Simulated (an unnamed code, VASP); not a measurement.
**TiS (P-6m2): VASP beside the unnamed code**

Aim: how closely do two programs agree when they are given the same cell, functional and k mesh? The cell is taken from a series of runs on this material, whose earlier steps may have relaxed, scaled, displaced or heated it; both programs get it as it stands.

Calculated with the unnamed code; plane waves, with VASP 6.6.1 beside it; PBE.

### Step 1. The starting structure

Symmetry: P-6m2, No. 187, hexagonal system. The conventional cell has a = 3.267 Å, b = 3.267 Å, c = 3.217 Å, α = 90.00°, β = 90.00°, γ = 120.00°. Nearest to Ti lie 6 S at 2.48 Å. S has 6 Ti at 2.48 Å nearest. Farther neighbours and most contacts between anions are not listed.

Structure file:

```cif
data_structure
_symmetry_space_group_name_H-M 'P 1'
_symmetry_Int_Tables_number 1
_cell_length_a 3.2672
_cell_length_b 3.2672
_cell_length_c 3.2171
_cell_angle_alpha 90.000
_cell_angle_beta 90.000
_cell_angle_gamma 120.000
_cell_volume 29.74
loop_
_atom_site_label
_atom_site_type_symbol
_atom_site_fract_x
_atom_site_fract_y
_atom_site_fract_z
_atom_site_occupancy
Ti1 Ti 0.66667 0.33333 0.00000 1
S2 S 0.00000 0.00000 0.50000 1
```

### Step 2. The unnamed code: relaxation of cell and atoms, PBE

The unnamed code runs on its default PAW (the set named soft_2) files.

The relaxed volume is the usual yardstick between codes: in a stiff, nearly cubic crystal its relative difference is about their pressure difference at one cell divided by the bulk modulus.

The input, input.yaml:

```yaml
crystal:
  lattice:
    - [3.2671708, 0.0, 0.0]
    - [-1.6335854, 2.8294529, 0.0]
    - [0.0, 0.0, 3.2170621]
  atoms:
    - { symbol: Ti, position: [0.66666667, 0.33333333, 0.0] }
    - { symbol: S, position: [0.0, 0.0, 0.5] }
basis:
  ecutwfc: 420
  xc_grid: 2
hamiltonian:
  xc: pbe
kpoints:
  mp_grid: { grid: [14, 14, 12] }
scf:
  occupations: { method: fermi_dirac, width: 0.05 }
  max_iter: 150
output:
  forces: true
  stress: true
relax:
  f_tol: 0.01
  max_steps: 60
  cell: {}
checkpoint:
  write: "../pbe.run"
  compress: false
  write_wavefunctions: false
  write_every: 100000
```

Run with:

```
$ dft run input.yaml --threads 1 --pin off --max-ram 2355MiB --backend cpu --events-out ev --progress --plain --runs-dir out
```

Numbers of over 12 decimals in the logs are rounded to 6 here.

The log of the run:

```text
Engine: dft, aarch64-unknown-linux-gnu
Pseudopotentials: kind: paw
Pseudopotential: Ti, paw, valence charge 12, recommended cutoff 420 eV (normal), Ti.paw
Pseudopotential: S, paw, valence charge 6, recommended cutoff 420 eV (normal), S.paw
Functional definition: PBE
  parameter kappa = 0.804
  parameter beta = 0.066725
  exchange = pbe_x(kappa = kappa, mu = beta*pi^2/3)
  correlation = pbe_c(beta = beta)
Crystal: 2 atoms, lattice volume = 29.740 Å³
Basis set: ecut = 420 eV, 611 PW (Γ), exchange–correlation on 48×48×48 points (8 copies of the dense FFT grid, shifted against one another)
Bands: 13, of which v1, the nominal top of the filled ones, is band 9 counted from 1 (8 counted from 0)
Symmetry: 12 space group operations
Space group: P-6m2 (ITA 187), of the structure as read, at distance tolerance 3.1e-5 Å
k-points: 168 of 2352 (time reversal used)
Non-local potential: Ti, projectors of the file, l = 0: 3, l = 1: 2, l = 2: 3, l = 3: 1
Non-local potential: S, projectors of the file, l = 0: 2, l = 1: 2, l = 2: 2
PAW form: soft (Blöchl's): semilocal exchange-correlation on the pseudo side does not see the compensation charge
PAW one-centre angular grid: Ti, 590 points (default); XC on 64 Gauss nodes
PAW one-centre angular grid: S, 110 points (default); XC on 64 Gauss nodes
Initial density: superposition of atomic densities (neutral atoms: chi_scale 0, normalization atom), corrected by the library's trained network
Initial wavefunctions: pseudopotential atomic-orbital guess
Functional: x = pbe(κ = 0.804, μ = 0.219515), c = pbe(β = 0.066725)
SCF iter   1: F=—  HF=-3404.712348 eV  |F-HF|=—  |Δ(HF+E_count)|=         —  Δρ=6.34e-3  dr2=1.02e-2  ethr=1.77e-3  ⟨swp⟩=5.0  Hψ=11836  notcnv=0
preconditioner: auto → none  [metal: Δε(μ)=0.026 eV  Ē_g=8.089 eV  σ=0.050 eV  W_gap=0.13  n_scr=8 (ndim 8)  ℏωp=21.5 eV  f_vac=0.000  D(μ)=0.29/eV (n_scr^D=0)  sad-step TF]
SCF iter   2: F=—  HF=-3404.710519 eV  |F-HF|=—  |Δ(HF+E_count)|=   1.83e-3  Δρ=3.66e-3  dr2=3.50e-3  ethr=5.67e-5  ⟨swp⟩=2.0  Hψ=4173  notcnv=0
SCF iter   3: F=—  HF=-3404.710620 eV  |F-HF|=—  |Δ(HF+E_count)|=   1.00e-4  Δρ=3.64e-4  dr2=4.45e-5  ethr=1.94e-5  ⟨swp⟩=3.0  Hψ=4175  notcnv=0
SCF iter   4: F=—  HF=-3404.710623 eV  |F-HF|=—  |Δ(HF+E_count)|=   3.58e-6  Δρ=6.06e-5  dr2=8.07e-7  ethr=2.47e-7  ⟨swp⟩=2.2  Hψ=2870  notcnv=0
iter 5 did not close the SCF: its close was put off for the readings that it lacked (scf_convergence_deferred on its scf_iter line)
SCF iter   5: F=-3404.710623 eV  HF=-3404.710623 eV  |F-HF|=1.66e-8  |Δ(HF+E_count)|=   9.80e-8  Δρ=2.06e-5  dr2=9.72e-8  ethr=4.48e-9  ⟨swp⟩=2.0  Hψ=3699  notcnv=0
SCF iter   6: F=-3404.710623 eV  HF=-3404.710623 eV  |F-HF|=7.28e-11  |Δ(HF+E_count)|=   2.01e-8  Δρ=2.04e-6  dr2=7.39e-10  ethr=5.40e-10  ⟨swp⟩=2.0  Hψ=7981  notcnv=0
SCF 1 converged in 6 iterations: F = -3404.710623 eV  dr2 = 7.39e-10
  greatest PAW one-centre occupation: 0.999 electrons in one spin orbital (limit 2), on the Ti atom at site 0 (counted from 0), in its partial waves of l = 0
relax step   1: F+E_penalty+E_count = -3404.71062320 eV  Δ(F+E_penalty+E_count) = +0.000e0 eV  max|allowed force component| = 9.252e-18 eV/Å  Δτ_max = 0.0000 Å  P = +0.172 GPa  Ω = 29.740 Å³  (6 SCF iters, dr2 threshold 1.00e-7 eV, accepted)
[...]
relax step   2: F+E_penalty+E_count = -3404.71063923 eV  Δ(F+E_penalty+E_count) = -1.603e-5 eV  max|allowed force component| = 2.313e-17 eV/Å  Δτ_max = 0.0000 Å  P = +0.023 GPa  Ω = 29.769 Å³  energy of the carried Pulay correction = -3.237e-6 eV  (6 SCF iters, dr2 threshold 1.28e-7 eV, accepted)
[...]
relax step   3: F+E_penalty+E_count = -3404.71064164 eV  Δ(F+E_penalty+E_count) = -2.403e-6 eV  max|allowed force component| = 2.313e-17 eV/Å  Δτ_max = 0.0000 Å  P = +0.023 GPa  Ω = 29.769 Å³  stress off target by 2.72e-2 GPa  SCF on the basis re-selected at this cell (its energy is not comparable with the rows above)  (7 SCF iters)
basis re-selected at this cell: Δ(F+E_penalty+E_count) = -2.403e-6 eV, ΔP = +0.000 GPa vs the last step (what re-selecting the basis moved, of the pressure what is left beyond the Pulay correction that the steps carried, after the strain that the cell walked since its last selection, with what the two solves' SCF thresholds leave and, on support functions, any second-order correction that the steps lacked; it is no m [...]
SCF converged after 7 iterations
Free energy (F): -3404.710642 eV
Harris-Foulkes:  -3404.710642 eV  (|F-HF|=4.55e-13)
Internal energy: -3404.707928 eV  (E = F + TS)
E sigma→0 (E₀):  -3404.709285 eV
Entropy (-TS):   -0.002713 eV (-1.357 meV/atom)
Fermi energy:    13.559653 eV
--- Per-component energies (eV) ---
  E_band       = -130.999567
  E_kinetic    = 383.596008
  E_local      = -929.555679  (includes V_loc(G=0)·N_el)
  E_nonlocal   = 35.988967
  E_hartree    = 383.791632
  E_xc         = -196.912932
  E_vxc        = -212.669651  (∫ρ·V_xc dr)
  E_paw        = -1648.061974  (= ΣΔE_a)
  E_vpaw       = -175.942597  (= ΣTr[D̂ρ^β])
  E_aug_tail   = 0.000121  (compensation charges beyond the density's cutoff)
  E_ewald      = -1433.554070
  E_smearing   = -0.002713  (= −TS)
  E_closure    = 0.000000  (closes the sum)
  Σ components = -3404.710642   (vs F -3404.710642, Δ=0.00e0)
--- Forces (eV/Å), atoms counted from 1 ---
  atom   1  Ti     0.00000000    -0.00000000     0.00000000
  atom   2  S      0.00000000    -0.00000000     0.00000000
  max |Σ_I F_I| component: 1.20e-16 eV/Å
--- Stress (GPa, compression-positive) ---
        0.021607       0.000000       0.000000
        0.000000       0.021607       0.000000
        0.000000       0.000000       0.027237
  P = ⅓ Tr σ = 0.0235 GPa (0.235 kbar)
--- Relaxed structure (2 steps of the walk, 2 accepted, 1 SCFs on fresh bases) ---
  F+E_penalty+E_count = -3404.71064164 eV   max|allowed force component| = 2.313e-17 eV/Å   (the final SCF, on the basis selected at the relaxed cell)
  cell:  # Å, volume = 29.7694 Å³
    - [3.268043, 0.0, 0.0]
    - [-1.634021, 2.830208, 0.0]
    - [0.0, 0.0, 3.218574]
  atoms:
    - { symbol: Ti, position: [0.666667, 0.333333, 0.0] }
    - { symbol: S, position: [-9.25185860747469e-18, -1.8503717008154228e-17, 0.5] }
```

It took 15 s on 1 thread of Arm Neoverse V2, shared host; peak memory 0.38 GiB.

In the SCF lines HF is the Harris–Foulkes energy and dr2 the Hartree energy of the density residual, in eV; the loop may stop once dr2 is under the threshold and the program's other checks hold. Hψ counts applications of the Hamiltonian.

### Step 3. VASP: relaxation of cell and atoms, PBE

The same cell, functional, mesh and smearing now go to VASP, with its own data sets.

Lines of VASP's logs that name or quote its potential files are left out.

The input, INCAR:

```
SYSTEM = TiS
PREC = Accurate
ENCUT = 500
EDIFF = 1E-07
NELM = 120
ISMEAR = -1
SIGMA = 0.05
LREAL = .FALSE.
ALGO = Normal
GGA = PE
NBANDS = 15
LASPH = .TRUE.
LORBIT = 11
LWAVE = .FALSE.
LCHARG = .FALSE.
ISIF = 3
IBRION = 2
NSW = 80
EDIFFG = -0.005
GGA_COMPAT = .FALSE.
NELMIN = 4
```

The input, POSCAR:

```
TiS
1.0
    3.2671710000      0.0000000000      0.0000000000
   -1.6335850000      2.8294530000      0.0000000000
    0.0000000000      0.0000000000      3.2170620000
Ti S
1 1
Direct
    0.6666664626      0.3333333333      0.0000000000
    0.0000000000      0.0000000000      0.5000000000
```

The input, KPOINTS:

```
Automatic mesh
0
Gamma
14 14 12
0 0 0
```

PAW data sets: Ti_sv and S (PBE family, release 64).

Run with:

```
$ mpirun -np 1 vasp_std
```

The log of the run:

```text
[banner, memory and clock lines left out]
running    1 mpi-ranks, on    1 nodes
 distrk:  each k-point on    1 cores,    1 groups
 distr:  one band on    1 cores,    1 groups

 POSCAR found type information on POSCAR TiS
 POSCAR found :  2 types and       2 ions
 LDA part: xc-table for (Slater+PW92), standard interpolation
 POSCAR, INCAR and KPOINTS ok, starting setup
 FFT: planning ... GRIDC
 FFT: planning ... GRID_SOFT
 FFT: planning ... GRID
 WAVECAR not read
 entering main loop
       N       E                     dE             d eps       ncg     rms          rms(c)
DAV:   1     0.153197593800E+03    0.15320E+03   -0.93375E+03  5062   0.134E+03
DAV:   2    -0.250546367581E+01   -0.15570E+03   -0.15080E+03  5208   0.359E+02
DAV:   3    -0.162810973477E+02   -0.13776E+02   -0.13646E+02  9689   0.946E+01
DAV:   4    -0.167268301163E+02   -0.44573E+00   -0.44550E+00  5426   0.150E+01
DAV:   5    -0.167392496886E+02   -0.12420E-01   -0.12419E-01  7794   0.238E+00    0.125E+01
DAV:   6    -0.149634880152E+02    0.17758E+01   -0.84032E+00  6786   0.332E+01    0.499E+00
DAV:   7    -0.149251822847E+02    0.38306E-01   -0.45804E-01  5967   0.814E+00    0.351E+00
DAV:   8    -0.149237350100E+02    0.14473E-02   -0.11043E-01  7010   0.313E+00    0.147E+00
DAV:   9    -0.149178837943E+02    0.58512E-02   -0.21116E-02  5734   0.168E+00    0.351E-01
DAV:  10    -0.149182540858E+02   -0.37029E-03   -0.20028E-03  6412   0.409E-01    0.238E-01
DAV:  11    -0.149181423200E+02    0.11177E-03   -0.36918E-04  5712   0.140E-01    0.242E-02
DAV:  12    -0.149181457684E+02   -0.34484E-05   -0.12579E-05  6950   0.363E-02    0.326E-02
DAV:  13    -0.149181449182E+02    0.85012E-06   -0.27615E-06  5943   0.153E-02    0.258E-03
DAV:  14    -0.149181450565E+02   -0.13824E-06   -0.15824E-07  4585   0.372E-03    0.147E-03
DAV:  15    -0.149181451084E+02   -0.51890E-07   -0.28422E-08  2821   0.186E-03
   1 F= -.14918145E+02 E0= -.14916789E+02  d E =-.149181E+02
 curvature:   0.00 expect dE= 0.000E+00 dE for cont linesearch  0.000E+00
 trial: gam= 0.00000 g(F)=  0.156E-42 g(S)=  0.125E-03 ort = 0.000E+00 (trialstep = 0.100E+01)
 search vector abs. value=  0.125E-03
 bond charge predicted
       N       E                     dE             d eps       ncg     rms          rms(c)
DAV:   1    -0.149196755159E+02   -0.15305E-02   -0.34241E-02  7876   0.245E+00    0.356E-01
DAV:   2    -0.149183016600E+02    0.13739E-02   -0.71395E-03  5990   0.107E+00    0.931E-02
DAV:   3    -0.149181209619E+02    0.18070E-03   -0.80151E-04  6742   0.245E-01    0.373E-02
DAV:   4    -0.149181247135E+02   -0.37516E-05   -0.23914E-04  7753   0.122E-01    0.299E-02
DAV:   5    -0.149181317627E+02   -0.70492E-05   -0.10589E-05  5250   0.254E-02    0.212E-02
DAV:   6    -0.149181452099E+02   -0.13447E-04   -0.28824E-05  7772   0.326E-02    0.419E-03
DAV:   7    -0.149181457281E+02   -0.51818E-06   -0.38606E-06  5425   0.129E-02    0.324E-03
DAV:   8    -0.149181453901E+02    0.33800E-06   -0.34138E-07  6342   0.559E-03    0.810E-04
DAV:   9    -0.149181454655E+02   -0.75466E-07   -0.11407E-08  2807   0.108E-03
   2 F= -.14918145E+02 E0= -.14916787E+02  d E =-.357154E-06
 trial-energy change:   -0.000000  1 .order   -0.000003   -0.000125    0.000119
 step:   0.4955(harm=  0.5133)  dis= 0.00000  next Energy=   -14.918176 (dE=-0.307E-04)
 bond charge predicted
       N       E                     dE             d eps       ncg     rms          rms(c)
DAV:   1    -0.149185630638E+02   -0.41767E-03   -0.87040E-03  7863   0.123E+00    0.179E-01
DAV:   2    -0.149182095389E+02    0.35352E-03   -0.17894E-03  5970   0.538E-01    0.470E-02
DAV:   3    -0.149181649934E+02    0.44546E-04   -0.20095E-04  6749   0.122E-01    0.188E-02
DAV:   4    -0.149181671420E+02   -0.21486E-05   -0.60955E-05  7769   0.618E-02    0.152E-02
DAV:   5    -0.149181701920E+02   -0.30500E-05   -0.26645E-06  5257   0.129E-02    0.108E-02
DAV:   6    -0.149181754547E+02   -0.52626E-05   -0.72161E-06  7772   0.164E-02    0.209E-03
DAV:   7    -0.149181755749E+02   -0.12022E-06   -0.99391E-07  5516   0.656E-03    0.166E-03
DAV:   8    -0.149181757840E+02   -0.20916E-06   -0.88213E-08  5002   0.290E-03    0.421E-04
DAV:   9    -0.149181757455E+02    0.38505E-07   -0.50207E-09  2611   0.731E-04
   3 F= -.14918176E+02 E0= -.14916818E+02  d E =-.306372E-04
 curvature:  -0.26 expect dE=-0.204E-06 dE for cont linesearch -0.131E-07
 trial: gam=-0.01386 g(F)=  0.103E-39 g(S)=  0.797E-06 ort = 0.254E-05 (trialstep = 0.899E+00)
 search vector abs. value=  0.751E-06
 reached required accuracy - stopping structural energy minimisation
```

Parts of OUTCAR (step 3):

```text
ion  position               nearest neighbor table
   1  0.667  0.333  0.000-   2 2.48   2 2.48   2 2.48   2 2.48   2 2.48   2 2.48
   2  0.000  0.000  0.500-   1 2.48   1 2.48   1 2.48   1 2.48   1 2.48   1 2.48

  LATTYP: Found a hexagonal cell.
 ALAT       =     3.2671710000
 C/A-ratio  =     0.9846628781

 Subroutine GETGRP returns: Found 12 space group operations
 (whereof 12 operations were pure point group operations)

The static configuration has the point symmetry D_3h.

 Found    168 irreducible k-points:

   k-points           NKPTS =    168   k-points in BZ     NKDIM =    168   number of bands    NBANDS=     15

   dimension x,y,z NGX =    24 NGY =   24 NGZ =   24
   dimension x,y,z NGXF=    48 NGYF=   48 NGZF=   48

   ENCUT  =  500.0 eV  36.75 Ry    6.06 a.u.   5.96  5.96  5.87*2*pi/ulx,y,z

   NELECT =      18.0000    total number of electrons

 k-points in reciprocal lattice and weights: Automatic mesh
   0.00000000  0.00000000  0.00000000       0.000
   0.07142857  0.00000000  0.00000000       0.003
   0.14285714  0.00000000  0.00000000       0.003
   0.21428571  0.00000000  0.00000000       0.003
   0.28571429 -0.00000000  0.00000000       0.003
   0.35714286  0.00000000  0.00000000       0.003
   0.42857143  0.00000000  0.00000000       0.003
   0.50000000  0.00000000  0.00000000       0.001
   0.07142857  0.07142857  0.00000000       0.003
[...]
0.28571429  0.28571429  0.50000000       0.003
   0.35714286  0.28571429  0.50000000       0.003

 average (electrostatic) potential at core
       1 -71.4619       2 -82.9093

 E-fermi :   9.8252

 k-point     1 :       0.0000    0.0000    0.0000
  band No.  band energies     occupation
    ...
      5      -5.9197      2.00000
      6       6.6745      2.00000
      7       6.6745      2.00000
      8       7.0797      2.00000
      9       7.7040      2.00000
     10      11.1260      0.00000
     11      11.1261      0.00000
     12      12.4274      0.00000
     13      12.4274      0.00000
     14      13.6664      0.00000
    ...

 k-point     2 :       0.0714    0.0000    0.0000
  band No.  band energies     occupation
    ...
      5      -5.8532      2.00000
      6       6.3541      2.00000
      7       6.6857      2.00000
      8       7.0106      2.00000
      9       7.8174      2.00000
     10      11.1011      0.00000
     11      11.2436      0.00000
     12      12.2187      0.00000
     13      12.3648      0.00000
     14      14.0131      0.00000
    ...

 k-point     3 :       0.1429    0.0000    0.0000
  band No.  band energies     occupation
    ...
      5      -5.6604      2.00000
      6       5.6208      2.00000
      7       6.7143      2.00000
      8       6.8343      2.00000
      9       8.0286      2.00000
     10      11.0323      0.00000
     11      11.5554      0.00000
     12      11.8013      0.00000
     13      12.2196      0.00000
     14      14.7159      0.00000
    ...

  Total       -0.0026167     -0.0026167      0.0043990     -0.0000000     -0.0000000      0.0000000
  in kB       -0.1407733     -0.1407733      0.2366547     -0.0000000     -0.0000000      0.0000000
  external PRESSURE =      -0.0149639 kB  Pullay stress =       0.0000000 kB

  energy-cutoff  :      500.00
  volume of cell :       29.78
      direct lattice vectors                 reciprocal lattice vectors
     3.268319813  0.000000000 -0.000000000     0.305967609  0.176650433  0.000000000
    -1.634159406  2.830447901  0.000000000    -0.000000000  0.353300974 -0.000000000
    -0.000000000  0.000000000  3.219326473     0.000000000 -0.000000000  0.310623979

 POSITION                                       TOTAL-FORCE (eV/Angst)
 -----------------------------------------------------------------------------------
      1.63416      0.94348      3.21933         0.000000     -0.000000     -0.000000
     -1.63416      2.83045      1.60966        -0.000000      0.000000      0.000000
 -----------------------------------------------------------------------------------
    total drift:                                0.001194     -0.000001     -0.000000

  FREE ENERGIE OF THE ION-ELECTRON SYSTEM (eV)
  ---------------------------------------------------
  free  energy   TOTEN  =       -14.9181757455 eV

  energy  without entropy=      -14.9154612136  energy(sigma->0) =      -14.91681848

 reached required accuracy - stopping structural energy minimisation

 total charge
# of ion       s       p       d       tot
------------------------------------------
    1        2.154   6.139   1.979  10.273
    2        1.317   2.453   0.000   3.771
--------------------------------------------------
tot          3.471   8.593   1.979  14.044

[... 3 further parts left out ...]
```

### Step 4. Side by side

Known differences besides the potentials themselves: the cutoff is 420 eV in the unnamed code and 500 eV in VASP; the unnamed code adds a Pulay correction to the stress that steers its cell, VASP none. Total energies have different zeros and are not compared.

Compared:

```csv
quantity,unnamed code,VASP,difference
volume (Å³),29.77,29.78,-0.04 %
"edge a after relaxation, in the typed setting (Å)",3.268,3.268,-0.01 %
"edge c after relaxation, in the typed setting (Å)",3.219,3.219,-0.02 %
```

### Step 5. Results

| Property | Result |
| --- | --- |
| difference in volume (relaxation of cell and atoms, PBE) | -0.040 % |

What this shows: The difference in volume is -0.040 % (relaxation of cell and atoms, PBE), within the 1.2 % picked in this series as the mark of a large difference, as far as the stopping tolerances let one tell. Such differences can come from data sets, numerical settings and the points named under the comparisons, not from the functional's error against experiment.

[Lines on the potential files, build, host, timing and source positions are cut from VASP's logs without a mark.]

[Logs are printed without paths, hosts, clocks, repeated set-up lines and the standing remarks that a program may print on its own settings, such as how far it seeks lower states.]

[Hosts, paths, dates, database ids (printed as entryN), source tags and the programs' standing remarks are cut or masked in the printed files.]

[VASP runs that did not converge can be left out without a line of their own.]
